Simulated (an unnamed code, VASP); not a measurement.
# Cross-check of AlAs between VASP and the unnamed code, part 2 of 2

Aim: how closely do two programs agree when they are given the same cell, functional and k mesh? The cell is taken from a series of VASP runs on this material, whose earlier steps may have relaxed, scaled or displaced it; both programs get it as it stands. Other levels of theory on this material are compared in a session of their own.

VASP 6.6.1 and the unnamed code.

So far: Starting point; the unnamed code: band structure, PBEsol, spin-orbit coupling; VASP: band structure, PBEsol, spin-orbit coupling.

**3. VASP: band structure, PBEsol, spin-orbit coupling (continued)**

Level of this step: PBEsol, spin-orbit coupling; plane waves and PAW (Al, As) (VASP).

Numbers of over 12 decimals in the logs are rounded to 6 here.

From OUTCAR (step 3):

```text
ion  position               nearest neighbor table
   1  0.000  0.000  0.000-   2 2.45   2 2.45   2 2.45   2 2.45
   2  0.250  0.250  0.250-   1 2.45   1 2.45   1 2.45   1 2.45

  LATTYP: Found a face centered cubic cell.
 ALAT       =     5.6608000000

 Subroutine GETGRP returns: Found 24 space group operations
 (whereof 24 operations were pure point group operations)

The static configuration has the point symmetry T_d .

 Found     43 irreducible k-points:

   k-points           NKPTS =     43   k-points in BZ     NKDIM =     43   number of bands    NBANDS=     20

   dimension x,y,z NGX =    28 NGY =   28 NGZ =   28
   dimension x,y,z NGXF=    56 NGYF=   56 NGZF=   56

   ENCUT  =  400.0 eV  29.40 Ry    5.42 a.u.   6.53  6.53  6.53*2*pi/ulx,y,z

   NELECT =       8.0000    total number of electrons

 k-points in reciprocal lattice and weights: Automatic mesh
   0.00000000  0.00000000  0.00000000       0.002
   0.12500000  0.00000000  0.00000000       0.008
  -0.12500000  0.00000000  0.00000000       0.008
   0.25000000  0.00000000  0.00000000       0.008
  -0.25000000  0.00000000  0.00000000       0.008
   0.37500000  0.00000000  0.00000000       0.008
  -0.37500000  0.00000000  0.00000000       0.008
   0.50000000  0.00000000  0.00000000       0.008
   0.12500000  0.12500000  0.00000000       0.012
[...]
-0.37500000  0.50000000  0.12500000       0.023
  -0.25000000  0.50000000  0.25000000       0.012

 average (electrostatic) potential at core
       1 -75.9420       2 -49.4124

 E-fermi :   4.0504

 k-point     1 :       0.0000    0.0000    0.0000
  band No.  band energies     occupation
    ...
      4       3.6035      1.00000
      5       3.8992      1.00000
      6       3.8992      1.00000
      7       3.8992      1.00000
      8       3.8992      1.00000
      9       5.7823      0.00000
     10       5.7823      0.00000
     11       8.0442      0.00000
     12       8.0442      0.00000
     13       8.0756      0.00000
    ...

 k-point     2 :       0.1250    0.0000    0.0000
  band No.  band energies     occupation
    ...
      4       2.3480      1.00000
      5       3.5519      1.00000
      6       3.5519      1.00000
      7       3.7337      1.00000
      8       3.7338      1.00000
      9       6.5423      0.00000
     10       6.5423      0.00000
     11       8.3316      0.00000
     12       8.3316      0.00000
     13       8.3599      0.00000
    ...

 k-point     3 :      -0.1250    0.0000    0.0000
  band No.  band energies     occupation
    ...
      4       2.3480      1.00000
      5       3.5519      1.00000
      6       3.5519      1.00000
      7       3.7337      1.00000
      8       3.7338      1.00000
      9       6.5423      0.00000
     10       6.5423      0.00000
     11       8.3316      0.00000
     12       8.3316      0.00000
     13       8.3599      0.00000
    ...

  Total        0.2318094      0.2318094      0.2318094      0.0000000      0.0000000     -0.0000000
  in kB        8.1897022      8.1897022      8.1897022      0.0000000      0.0000000     -0.0000000
  external PRESSURE =       8.1897022 kB  Pullay stress =       0.0000000 kB

  energy-cutoff  :      400.00
  volume of cell :       45.35
      direct lattice vectors                 reciprocal lattice vectors
     0.000000000  2.830400000  2.830400000    -0.176653477  0.176653477  0.176653477
     2.830400000  0.000000000  2.830400000     0.176653477 -0.176653477  0.176653477
     2.830400000  2.830400000  0.000000000     0.176653477  0.176653477 -0.176653477

 POSITION                                       TOTAL-FORCE (eV/Angst)
 -----------------------------------------------------------------------------------
      0.00000      0.00000      0.00000         0.000000      0.000000      0.000000
      1.41520      1.41520      1.41520        -0.000000     -0.000000     -0.000000
 -----------------------------------------------------------------------------------
    total drift:                                0.000000      0.000000      0.000000

  FREE ENERGIE OF THE ION-ELECTRON SYSTEM (eV)
  ---------------------------------------------------
  free  energy   TOTEN  =       -10.0742818956 eV

  energy  without entropy=      -10.0742818956  energy(sigma->0) =      -10.07428190

 Spin-Orbit-Coupling matrix elements
 Ion:    1  E_soc:     -0.0001863
 Ion:    2  E_soc:     -0.0227336

 total charge
# of ion       s       p       d       tot
------------------------------------------
    1        0.403   0.369   0.000   0.772
    2        1.197   1.684   0.024   2.905
--------------------------------------------------
tot          1.600   2.052   0.024   3.677

 magnetization (x)
# of ion       s       p       d       tot
------------------------------------------
    1        0.000   0.000   0.000   0.000
    2        0.000   0.000  -0.000  -0.000
--------------------------------------------------
tot          0.000   0.000  -0.000   0.000

 magnetization (y)
# of ion       s       p       d       tot
------------------------------------------
    1        0.000  -0.000   0.000   0.000
    2        0.000   0.000  -0.000   0.000
--------------------------------------------------
tot          0.000  -0.000  -0.000   0.000

 magnetization (z)
# of ion       s       p       d       tot
------------------------------------------
    1        0.000  -0.000   0.000  -0.000
    2        0.000  -0.000  -0.000  -0.000
--------------------------------------------------
tot          0.000  -0.000  -0.000  -0.000

[... 3 further parts left out ...]
```

The run ends at a pressure of 0.82 GPa.

**4. Differences**

Known differences besides the potentials themselves: spin-orbit coupling enters by fully relativistic files in the unnamed code and inside the spheres in VASP; the data sets hold 18 valence electrons in the unnamed code (fully relativistic PAW (standard-fr) files) and 8 in VASP; the cutoff is 420 eV in the unnamed code and 400 eV in VASP; the unnamed code makes its cores anew for this functional, VASP keeps those of its PBE data sets. Total energies have different zeros and are not compared.

Compared:

```tsv
quantity	unnamed code	VASP	difference
pressure (GPa)	0.54	0.82	-0.28
gap over the path points (eV)	1.232	1.222	+0.010
```

Levels at points of the path, from each program's valence-band top (eV; 6 filled, then empty):

```tsv
k (reciprocal lattice)	unnamed code	VASP
0.000 0.000 0.000	-0.30 -0.30 0.00 0.00 0.00 0.00 1.86 1.86 4.15 4.15 4.19 4.19	-0.30 -0.30 0.00 0.00 0.00 0.00 1.88 1.88 4.14 4.14 4.18 4.18
0.167 0.000 0.167	-2.13 -2.13 -0.96 -0.96 -0.81 -0.81 3.14 3.14 3.77 3.77 5.49 5.49	-2.13 -2.13 -0.96 -0.96 -0.81 -0.81 3.13 3.13 3.79 3.79 5.48 5.48
0.333 0.000 0.333	-4.40 -4.40 -1.96 -1.96 -1.83 -1.83 1.81 1.81 2.83 2.83 8.00 8.00	-4.40 -4.40 -1.97 -1.97 -1.84 -1.84 1.80 1.80 2.82 2.82 7.99 7.99
0.500 0.000 0.500	-5.53 -5.53 -2.34 -2.34 -2.21 -2.21 1.23 1.23 2.13 2.13 10.09 10.09	-5.54 -5.54 -2.35 -2.35 -2.22 -2.22 1.22 1.22 2.12 2.12 10.11 10.11
0.500 0.083 0.583	-5.47 -5.45 -2.62 -2.56 -2.45 -2.45 1.75 1.75 2.65 2.68 8.95 8.96	-5.48 -5.46 -2.62 -2.56 -2.46 -2.46 1.74 1.74 2.64 2.67 8.95 8.96
0.500 0.183 0.683	-5.28 -5.22 -3.21 -3.09 -2.85 -2.85 3.27 3.27 4.26 4.31 6.58 6.59	-5.29 -5.24 -3.21 -3.10 -2.86 -2.86 3.27 3.27 4.25 4.30 6.58 6.58
0.500 0.250 0.750	-5.22 -5.14 -3.38 -3.25 -2.94 -2.94 4.13 4.13 5.47 5.55 5.56 5.58	-5.22 -5.15 -3.38 -3.26 -2.95 -2.95 4.13 4.13 5.47 5.54 5.56 5.58
0.450 0.300 0.750	-5.25 -5.18 -3.47 -3.37 -2.60 -2.56 3.26 3.29 4.95 5.02 6.27 6.29	-5.26 -5.19 -3.48 -3.38 -2.61 -2.57 3.26 3.29 4.95 5.01 6.27 6.29
0.408 0.342 0.750	-5.29 -5.23 -3.56 -3.48 -2.10 -2.07 2.33 2.35 4.82 4.87 7.25 7.28	-5.30 -5.24 -3.57 -3.49 -2.10 -2.08 2.33 2.35 4.81 4.87 7.25 7.28
0.350 0.350 0.700	-5.23 -5.16 -3.71 -3.61 -1.75 -1.75 2.26 2.27 5.65 5.71 7.50 7.50	-5.24 -5.17 -3.71 -3.62 -1.76 -1.75 2.25 2.26 5.65 5.71 7.50 7.50
```

Among the levels compared at these points, filled levels agree within 12 meV and empty ones within 18 meV.

**5. What came out**

| Property | Result |
| --- | --- |
| difference in gap over the path points (band structure, PBEsol, spin-orbit coupling) | 0.010 eV |

The difference in gap over the path points is 0.010 eV (band structure, PBEsol, spin-orbit coupling), within the 0.08 eV picked in this series as the mark of a large difference. 8 further runs of this series are not shown here. Such differences can come from data sets, numerical settings and the points named under the comparisons, not from the functional's error against experiment.

Wall times of the underlying runs (SCF and bands, PBEsol, spin-orbit, AlAs, 2 atoms, k-mesh 8×8×8), on shared hosts:

| program | cutoff | hardware | wall time |
| --- | --- | --- | --- |
| VASP | 400 eV | 4 MPI ranks of AMD EPYC 7R43 (Zen 3) | not given |
| unnamed code | 420 eV | 2 threads of Arm Neoverse N1 | 13 s |

[Lines on the potential files, build, host, timing and source positions are cut from VASP's logs without a mark.]

[Logs are printed without paths, hosts, clocks, repeated set-up lines and the standing remarks that a program may print on its own settings, such as how far it seeks lower states.]

[Hosts, paths, dates, database ids (printed as entryN), source tags and the programs' standing remarks are cut or masked in the printed files.]
